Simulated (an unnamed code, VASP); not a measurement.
# Cross-check of Cs between VASP and the unnamed code

Aim: how closely do two programs agree when they are given the same cell, functional and k mesh? The cell is taken from a series of runs on this material, whose earlier steps may have relaxed, scaled, displaced or heated it; both programs get it as it stands.

Main program and level: unnamed code; plane waves, with VASP 6.6.1 beside it; PBE with D3(BJ).

**1. The structure**

Symmetry: Im-3m, No. 229, cubic system. The conventional cell has a = 6.067 Å, b = 6.067 Å, c = 6.067 Å, α = 90.00°, β = 90.00°, γ = 90.00°.

Structure file:

```xyz
1
Lattice="-3.0335 3.0335 3.0335 3.0335 -3.0335 3.0335 3.0335 3.0335 -3.0335" Properties=species:S:1:pos:R:3 pbc="T T T"
Cs    0.0000    0.0000    0.0000
```

**2. VASP: relaxation of cell and atoms, PBE with D3(BJ)**

The relaxed volume is the usual yardstick between codes: in a stiff, nearly cubic crystal its relative difference is about their pressure difference at one cell divided by the bulk modulus.

Lines of VASP's logs that name or quote its potential files are left out.

File INCAR:

```
ALGO = Normal
EDIFF = 1E-7
EDIFFG = -0.005
ENCUT = 600
GGA = PE
IBRION = 2
ISIF = 3
ISMEAR = 0
IVDW = 12
LASPH = True
LCHARG = False
LREAL = False
LWAVE = False
NELM = 80
NSW = 80
PREC = Accurate
SIGMA = 0.1
```

File POSCAR:

```
Cs
1.0
   -3.0335000000      3.0335000000      3.0335000000
    3.0335000000     -3.0335000000      3.0335000000
    3.0335000000      3.0335000000     -3.0335000000
Cs
1
Direct
    0.0000000000      0.0000000000      0.0000000000
```

File KPOINTS:

```
k-points
0
Gamma
  8 8 8
```

Potentials, in the order of the species: Cs_sv (PBE family, release 64).

On the command line:

```sh
> mpirun -np 1 vasp_std > vasp.out
```

Numbers of over 12 decimals in the logs are rounded to 6 here.

Output:

```text
[banner, memory and clock lines left out]
POSCAR found type information on POSCAR Cs
 POSCAR found :  1 types and       1 ions
 LDA part: xc-table for (Slater+PW92), standard interpolation
 POSCAR, INCAR and KPOINTS ok, starting setup
 FFT: planning ... GRIDC
 FFT: planning ... GRID_SOFT
 FFT: planning ... GRID
 WAVECAR not read
 entering main loop
N       E                     dE             d eps       ncg     rms          rms(c)
DAV:   1     0.585910594003E+02    0.58591E+02   -0.31511E+03   464   0.874E+02
DAV:   2     0.463564092758E+01   -0.53955E+02   -0.53384E+02   648   0.123E+02
DAV:   3    -0.774621178561E+00   -0.54103E+01   -0.54096E+01   488   0.492E+01
DAV:   4    -0.846929291264E+00   -0.72308E-01   -0.72307E-01   776   0.686E+00
DAV:   5    -0.847082872396E+00   -0.15358E-03   -0.15358E-03   680   0.206E-01    0.130E-01
DAV:   6    -0.847373386471E+00   -0.29051E-03   -0.15311E-03   736   0.229E-01    0.879E-02
DAV:   7    -0.848174146779E+00   -0.80076E-03   -0.35430E-03   504   0.365E-01    0.375E-02
DAV:   8    -0.848284834853E+00   -0.11069E-03   -0.14149E-04   696   0.947E-02    0.424E-03
DAV:   9    -0.848286579553E+00   -0.17447E-05   -0.28980E-06   768   0.108E-02    0.279E-03
DAV:  10    -0.848286049674E+00    0.52988E-06   -0.76427E-07   680   0.526E-03    0.431E-04
DAV:  11    -0.848286159665E+00   -0.10999E-06   -0.15592E-08   512   0.959E-04    0.161E-04
DAV:  12    -0.848286212980E+00   -0.53315E-07   -0.62852E-09   408   0.492E-04
   1 F= -.93980847E+00 E0= -.93469201E+00  d E =-.939808E+00
       N       E                     dE             d eps       ncg     rms          rms(c)
DAV:   1    -0.848595886475E+00   -0.30973E-03   -0.11524E-02   464   0.699E-01    0.935E-02
DAV:   2    -0.848196773750E+00    0.39911E-03   -0.53665E-04   480   0.147E-01    0.431E-02
DAV:   3    -0.848071282230E+00    0.12549E-03   -0.47053E-04   536   0.131E-01    0.893E-03
DAV:   4    -0.848073066185E+00   -0.17840E-05   -0.17768E-06   576   0.120E-02    0.410E-03
DAV:   5    -0.848074191076E+00   -0.11249E-05   -0.46098E-07   632   0.489E-03    0.795E-04
DAV:   6    -0.848073772973E+00    0.41810E-06   -0.21028E-08   384   0.138E-03    0.773E-05
DAV:   7    -0.848073759177E+00    0.13796E-07   -0.20221E-09   352   0.417E-04
   2 F= -.93986636E+00 E0= -.93474632E+00  d E =-.578867E-04
       N       E                     dE             d eps       ncg     rms          rms(c)
DAV:   1    -0.852076757080E+00   -0.40030E-02   -0.10439E-01   464   0.211E+00    0.281E-01
DAV:   2    -0.848477889591E+00    0.35989E-02   -0.48690E-03   464   0.444E-01    0.130E-01
DAV:   3    -0.847343977164E+00    0.11339E-02   -0.42558E-03   504   0.393E-01    0.269E-02
DAV:   4    -0.847348034034E+00   -0.40569E-05   -0.16519E-05   560   0.367E-02    0.124E-02
DAV:   5    -0.847351509791E+00   -0.34758E-05   -0.41432E-06   600   0.147E-02    0.240E-03
DAV:   6    -0.847350170692E+00    0.13391E-05   -0.19746E-07   616   0.413E-03    0.234E-04
DAV:   7    -0.847350130171E+00    0.40521E-07   -0.11824E-08   296   0.887E-04
   3 F= -.93996187E+00 E0= -.93483180E+00  d E =-.153401E-03
[... lines that VASP prints between these steps are left out, but for these:]
 ZBRENT: can't locate minimum, use default step
 reached required accuracy - stopping structural energy minimisation
```

OUTCAR, selected parts (step 2):

```text
 ion  position               nearest neighbor table
   1  0.000  0.000  0.000-

----------------------------------------------------------------------------------------

  volume of cell :     111.6586

  direct lattice vectors                    reciprocal lattice vectors
    -3.033500000  3.033500000  3.033500000     0.000000000  0.164826108  0.164826108
     3.033500000 -3.033500000  3.033500000     0.164826108  0.000000000  0.164826108
     3.033500000  3.033500000 -3.033500000     0.164826108  0.164826108  0.000000000

 Following reciprocal coordinates:
            Coordinates               Weight
  0.000000  0.000000  0.000000      1.000000
  0.125000  0.000000  0.000000     12.000000
  0.250000  0.000000  0.000000     12.000000
  0.375000  0.000000  0.000000     12.000000
  0.500000  0.000000  0.000000      6.000000
  0.125000  0.125000  0.000000     24.000000
  0.250000  0.125000  0.000000     48.000000
  0.375000  0.125000  0.000000     48.000000
  0.250000  0.250000  0.000000     24.000000
  0.375000  0.250000  0.000000     24.000000
  0.125000  0.125000  0.125000      8.000000
  0.250000  0.125000  0.125000     24.000000
  0.375000  0.125000  0.125000     12.000000
 -0.125000  0.125000  0.125000      6.000000
  0.250000  0.250000  0.125000     24.000000
 -0.250000  0.250000  0.125000     24.000000
 -0.375000  0.375000  0.125000     24.000000
 -0.250000  0.375000  0.125000     24.000000
  0.500000  0.500000  0.125000     12.000000
 -0.375000  0.500000  0.125000     48.000000
 -0.375000 -0.375000  0.125000      8.000000
  0.250000  0.250000  0.250000      2.000000
 -0.250000  0.250000  0.250000      6.000000
[...]
band No.  band energies     occupation
      1     -23.2701      2.00000
      2     -10.0911      2.00000
      3     -10.0366      2.00000
      4     -10.0105      2.00000
      5      -0.4884      2.00000
      6       2.3031      0.00000
      7       2.5543      0.00000
      8       3.7886      0.00000

 k-point     4 :       0.3750    0.0000    0.0000
  band No.  band energies     occupation
      1     -23.2672      2.00000
      2     -10.1461      2.00000
      3     -10.0549      2.00000
      4     -10.0107      2.00000
      5       0.1690      2.00000
      6       1.7601      0.00000
      7       2.2931      0.00000
      8       3.9065      0.00000

 k-point     5 :       0.5000    0.0000    0.0000
  band No.  band energies     occupation
      1     -23.2660      2.00000
      2     -10.1684      2.00000
      3     -10.0625      2.00000
      4     -10.0107      2.00000
      5       0.5788      0.90991
      6       1.4794      0.00000
      7       2.1993      0.00000
      8       3.8187      0.00000

 k-point     6 :       0.1250    0.1250    0.0000
  band No.  band energies     occupation
      1     -23.2710      2.00000
      2     -10.0734      2.00000
      3     -10.0270      2.00000
      4     -10.0161      2.00000
      5      -0.6433      2.00000
      6       2.5099      0.00000
      7       2.6155      0.00000
      8       3.6071      0.00000

 [... further k-points ...]

------------------------ aborting loop because EDIFF is reached ----------------------------------------

 Edisp (eV)   -0.09261

 E8    (eV) :    -0.0554

  FORCE on cell =-STRESS in cart. coord.  units (eV):
  Direction    XX          YY          ZZ          XY          YZ          ZX
  --------------------------------------------------------------------------------------
  augment   -14.18233   -14.18233   -14.18233     0.00000     0.00000     0.00000
  -------------------------------------------------------------------------------------
  Total      -0.00367    -0.00367    -0.00367     0.00000    -0.00000    -0.00000
  in kB      -0.05329    -0.05329    -0.05329     0.00000    -0.00000    -0.00000
  external pressure =       -0.05 kB  Pullay stress =        0.00 kB

 VOLUME and BASIS-vectors are now :
 -----------------------------------------------------------------------------
  energy-cutoff  :      600.00
  volume of cell :      110.30
      direct lattice vectors                 reciprocal lattice vectors
    -3.021128336  3.021128336  3.021128336     0.000000000  0.165501079  0.165501079
     3.021128336 -3.021128336  3.021128336     0.165501079  0.000000000  0.165501079
     3.021128336  3.021128336 -3.021128336     0.165501079  0.165501079  0.000000000

 POSITION                                       TOTAL-FORCE (eV/Angst)
 -----------------------------------------------------------------------------------
      0.00000      0.00000      0.00000        -0.000000     -0.000000      0.000000
 -----------------------------------------------------------------------------------
    total drift:                               -0.000000      0.000000      0.000000

  FREE ENERGIE OF THE ION-ELECTRON SYSTEM (eV)
  ---------------------------------------------------
  free  energy   TOTEN  =        -0.9399618736 eV

  energy  without entropy=       -0.9297017340  energy(sigma->0) =       -0.93483180

 reached required accuracy - stopping structural energy minimisation

[... 18 further parts left out ...]
```

CONTCAR:

```
Cs
   1.00000000000000
    -3.0211283364410542    3.0211283364410542    3.0211283364410542
     3.0211283364410542   -3.0211283364410542    3.0211283364410542
     3.0211283364410542    3.0211283364410542   -3.0211283364410542
  Cs
     1
Direct
     0.0000000000000000    0.0000000000000000    0.0000000000000000
```

**3. The unnamed code: relaxation of cell and atoms, PBE with D3(BJ)**

The unnamed code runs on its default PAW (the set named soft_2) files.

The same cell, functional, mesh and smearing now go to the unnamed code, which takes its cutoff from its data sets.

File input.yaml:

```yaml
crystal:
  lattice:
    - [-3.0335, 3.0335, 3.0335]
    - [3.0335, -3.0335, 3.0335]
    - [3.0335, 3.0335, -3.0335]
  atoms:
    - { symbol: Cs, position: [0.0, 0.0, 0.0] }
kpoints:
  mp_grid: { grid: [8, 8, 8] }
hamiltonian:
  xc: pbe
  dispersion: d3bj
scf:
  occupations: { method: gaussian, width: 0.1 }
output:
  forces: true
  stress: true
  eigenvalues: true
relax:
  adjacent_minimum: "off"
  f_tol: 0.005
  max_steps: 60
  cell: { stress_tol: 0.03 }
```

On the command line:

```sh
> dft run input.yaml --threads 4 --pin off --max-ram 8192MiB --backend cpu --events-out ev --progress --plain --runs-dir out
```

Output:

```text
Engine: dft, x86_64-unknown-linux-gnu
Pseudopotentials: kind: paw
Pseudopotential: Cs, paw, valence charge 9, recommended cutoff 420 eV (normal), Cs.paw
Functional definition: PBE
  parameter kappa = 0.804
  parameter beta = 0.066725
  exchange = pbe_x(kappa = kappa, mu = beta*pi^2/3)
  correlation = pbe_c(beta = beta)
Crystal: 1 atoms, lattice volume = 111.659 Å³
Basis set: ecut = 420 eV, 2171 PW (Γ), exchange–correlation on 72×72×72 points (8 copies of the dense FFT grid, shifted against one another)
Bands: 9, of which v1, the nominal top of the filled ones, is band 5 counted from 1 (4 counted from 0)
Symmetry: 48 space group operations
Space group: Im-3m (ITA 229), of the structure as read, at distance tolerance 4.8e-5 Å
k-points: 29 of 512
Non-local potential: Cs, projectors of the file, l = 0: 3, l = 1: 2, l = 2: 2, l = 3: 2
PAW form: soft (Blöchl's): semilocal exchange-correlation on the pseudo side does not see the compensation charge
PAW one-centre angular grid: Cs, 194 points (default); XC on 64 Gauss nodes
Initial density: superposition of atomic densities (neutral atoms: chi_scale 0, normalization atom), corrected by the library's trained network
Initial wavefunctions: pseudopotential atomic-orbital guess
Functional: x = pbe(κ = 0.804, μ = 0.219515), c = pbe(β = 0.066725)
SCF iter   1: F=—  HF=-5670.852976 eV  |F-HF|=—  |Δ(HF+E_count)|=         —  Δρ=2.24e-4  dr2=4.75e-5  ethr=1.77e-3  ⟨swp⟩=6.0  Hψ=2140  notcnv=0
preconditioner: auto → Kerker (q_TF=auto, 1.793 Å⁻¹)  [metal: Δε(μ)=0.105 eV  Ē_g=2.745 eV  σ=0.100 eV  W_gap=0.48  n_scr=12 (ndim 8)  ℏωp=3.5 eV  f_vac=0.000  D(μ)=2.05/eV (n_scr^D=12)]
SCF iter   2: F=—  HF=-5670.853247 eV  |F-HF|=—  |Δ(HF+E_count)|=   2.70e-4  Δρ=1.43e-4  dr2=3.85e-5  ethr=5.28e-7  ⟨swp⟩=3.1  Hψ=694  notcnv=0
SCF iter   3: F=—  HF=-5670.853267 eV  |F-HF|=—  |Δ(HF+E_count)|=   2.00e-5  Δρ=4.17e-5  dr2=4.21e-6  ethr=4.28e-7  ⟨swp⟩=2.6  Hψ=387  notcnv=0
SCF iter   4: F=—  HF=-5670.853267 eV  |F-HF|=—  |Δ(HF+E_count)|=   6.26e-7  Δρ=1.48e-5  dr2=7.90e-7  ethr=4.68e-8  ⟨swp⟩=1.3  Hψ=261  notcnv=0
iter 5 did not close the SCF: its close was put off for the readings that it lacked (scf_convergence_deferred on its scf_iter line)
SCF iter   5: F=-5670.853268 eV  HF=-5670.853267 eV  |F-HF|=5.24e-8  |Δ(HF+E_count)|=   2.98e-7  Δρ=7.05e-6  dr2=7.88e-8  ethr=8.77e-9  ⟨swp⟩=2.6  Hψ=356  notcnv=0
SCF iter   6: F=-5670.853268 eV  HF=-5670.853268 eV  |F-HF|=2.54e-9  |Δ(HF+E_count)|=   6.28e-8  Δρ=1.75e-6  dr2=2.03e-9  ethr=8.76e-10  ⟨swp⟩=3.2  Hψ=1069  notcnv=0
SCF 1 converged in 6 iterations: F = -5670.853268 eV  dr2 = 2.03e-9
  greatest PAW one-centre occupation: 0.930 electrons in one spin orbital (limit 2), on the Cs atom at site 0 (counted from 0), in its partial waves of l = 0
relax step   1: F+E_penalty+E_count = -5670.85326755 eV  Δ(F+E_penalty+E_count) = +0.000e0 eV  max|allowed force component| = 0.000e0 eV/Å  Δτ_max = 0.0000 Å  P = -0.027 GPa  Ω = 111.659 Å³  (6 SCF iters, dr2 threshold 1.00e-7 eV, accepted)
Initial density: handed on by an earlier stage of this run
Initial wavefunctions: pseudopotential atomic-orbital guess (no wavefunctions were taken with the density)
iter 1 solved again at ethr=3.01e-8 eV; its pass at ethr=3.10e-3 eV (dr2=2.71e-6 eV) is discarded
SCF iter   1: F=—  HF=-5670.853268 eV  |F-HF|=—  |Δ(HF+E_count)|=         —  Δρ=1.71e-6  dr2=1.96e-9  ethr=3.01e-8  ⟨swp⟩=3.6  Hψ=3102  notcnv=0
preconditioner: auto → Kerker (q_TF=auto, 1.793 Å⁻¹)  [metal: Δε(μ)=0.106 eV  Ē_g=2.747 eV  σ=0.100 eV  W_gap=0.48  n_scr=12 (ndim 8)  ℏωp=3.5 eV  f_vac=0.000  D(μ)=2.05/eV (n_scr^D=12)]
SCF iter   2: F=—  HF=-5670.853268 eV  |F-HF|=—  |Δ(HF+E_count)|=   4.80e-7  Δρ=1.05e-6  dr2=1.05e-9  ethr=2.18e-11  ⟨swp⟩=2.2  Hψ=384  notcnv=0
SCF iter   3: F=—  HF=-5670.853268 eV  |F-HF|=—  |Δ(HF+E_count)|=   1.37e-9  Δρ=2.19e-7  dr2=7.86e-11  ethr=1.17e-11  ⟨swp⟩=2.6  Hψ=393  notcnv=0
SCF iter   4: F=—  HF=-5670.853268 eV  |F-HF|=—  |Δ(HF+E_count)|=  4.18e-11  Δρ=1.15e-7  dr2=1.63e-11  ethr=1.00e-12  ⟨swp⟩=1.6  Hψ=284  notcnv=0
SCF iter   5: F=-5670.853268 eV  HF=-5670.853268 eV  |F-HF|=0.00e0  |Δ(HF+E_count)|=  7.28e-12  Δρ=1.23e-8  dr2=1.77e-13  ethr=1.00e-12  ⟨swp⟩=5.5  Hψ=974  notcnv=0
SCF 2 converged in 5 iterations: F = -5670.853268 eV  dr2 = 1.77e-13
relax step   2: F+E_penalty+E_count = -5670.85326755 eV  Δ(F+E_penalty+E_count) = -4.056e-10 eV  max|allowed force component| = 0.000e0 eV/Å  Δτ_max = 0.0000 Å  P = -0.027 GPa  Ω = 111.659 Å³  stress off target by 2.74e-2 GPa  SCF on the basis re-selected at this cell (its energy is not comparable with the rows above)  (5 SCF iters)
basis re-selected at this cell: Δ(F+E_penalty+E_count) = -4.056e-10 eV, ΔP = -0.000 GPa vs the last step (what re-selecting the basis moved, of the pressure what is left beyond the Pulay correction that the steps carried, after the strain that the cell walked since its last selection, with what the two solves' SCF thresholds leave and, on support functions, any second-order correction that the steps lacked; it is no  [...]
SCF converged after 5 iterations
Free energy (F): -5670.853268 eV
Harris-Foulkes:  -5670.853268 eV  (|F-HF|=0.00e0)
Internal energy: -5670.843037 eV  (E = F + TS)
E sigma→0 (E₀):  -5670.848152 eV
Entropy (-TS):   -0.010231 eV (-10.231 meV/atom)
Fermi energy:    2.367313 eV
--- Per-component energies (eV) ---
  E_band       = -90.875677
  E_kinetic    = 140.816395
  E_local      = -388.100212  (includes V_loc(G=0)·N_el)
  E_nonlocal   = 30.234224
  E_hartree    = 135.798349
  E_xc         = -172.916371
  E_vxc        = -124.595372  (∫ρ·V_xc dr)
  E_paw        = -5066.765365  (= ΣΔE_a)
  E_vpaw       = -20.827403  (= ΣTr[D̂ρ^β])
  E_aug_tail   = -0.000001  (compensation charges beyond the density's cutoff)
  E_ewald      = -349.818476
  E_disp       = -0.091581  (pairwise vdW)
  E_smearing   = -0.010231  (= −TS)
  E_closure    = -0.000000  (closes the sum)
  Σ components = -5670.853268   (vs F -5670.853268, Δ=0.00e0)
--- Forces (eV/Å), atoms counted from 1 ---
  atom   1  Cs     0.00000000    -0.00000000     0.00000000
  max |Σ_I F_I| component: 5.59e-31 eV/Å
--- Stress (GPa, compression-positive) ---
       -0.027437       0.000000       0.000000
       -0.000000      -0.027437       0.000000
       -0.000000       0.000000      -0.027437
  P = ⅓ Tr σ = -0.0274 GPa (-0.274 kbar)
--- Band table (eV; the first three rows and the last of 29) ---
  k-point 0: bands = ["-21.4801", "-8.2207", "-8.2207", "-8.2207", "0.6489", "4.8658", "4.8658", "4.8658", "5.7467"]
  k-point 1: bands = ["-21.4790", "-8.2437", "-8.2281", "-8.2207", "0.8256", "4.6745", "4.6825", "5.0420", "5.5289"]
  k-point 2: bands = ["-21.4763", "-8.2982", "-8.2459", "-8.2208", "1.3132", "4.0906", "4.3457", "5.5580", "5.5902"]
  k-point 28: bands = ["-21.4664", "-8.3285", "-8.3285", "-8.3285", "2.9801", "2.9801", "5.4245", "5.4245", "5.4245"]
--- Relaxed structure (1 steps of the walk, 1 accepted, 1 SCFs on fresh bases) ---
  F+E_penalty+E_count = -5670.85326755 eV   max|allowed force component| = 0.000e0 eV/Å   (the final SCF, on the basis selected at the relaxed cell)
  cell:  # Å, volume = 111.6586 Å³
    - [-3.0335, 3.0335, 3.0335]
    - [3.0335, -3.0335, 3.0335]
    - [3.0335, 3.0335, -3.0335]
  atoms:
    - { symbol: Cs, position: [0.0, 0.0, 0.0] }
```

Run time: 2 s. Hardware: 4 threads of Intel Xeon at 2.70GHz, shared host; peak memory 0.4 GiB.

In the SCF lines HF is the Harris–Foulkes energy and dr2 the Hartree energy of the density residual, in eV; the loop may stop once dr2 is under the threshold and the program's other checks hold. Hψ counts applications of the Hamiltonian.

**4. Differences**

Known differences besides the potentials themselves: the cutoff is 420 eV in the unnamed code and 600 eV in VASP; the unnamed code adds a Pulay correction to the stress that steers its cell, VASP none. Total energies have different zeros and are not compared.

The two programs side by side:

```csv
quantity,unnamed code,VASP,difference
volume (Å³),111.66,110.30,+1.23 %
"edge a after relaxation, in the typed setting (Å)",5.254,5.233,+0.41 %
```

**5. Summary of results**

* difference in volume (relaxation of cell and atoms, PBE with D3(BJ)): 1.2 %

The difference in volume is 1.2 % (relaxation of cell and atoms, PBE with D3(BJ)), at about the 1.2 % picked in this series as the mark of a large difference, as far as the stopping tolerances let one tell. What causes the difference of the relaxation of cell and atoms, PBE with D3(BJ) pair stays open here. How closely two codes agree says nothing of how well the functional describes the real material.

[Lines on the potential files, build, host, timing and source positions are cut from VASP's logs without a mark.]

[Logs are printed without paths, hosts, clocks, repeated set-up lines and the standing remarks that a program may print on its own settings, such as how far it seeks lower states.]

[Hosts, paths, dates, database ids (printed as entryN), source tags and the programs' standing remarks are cut or masked in the printed files.]

[VASP runs that did not converge can be left out without a line of their own.]
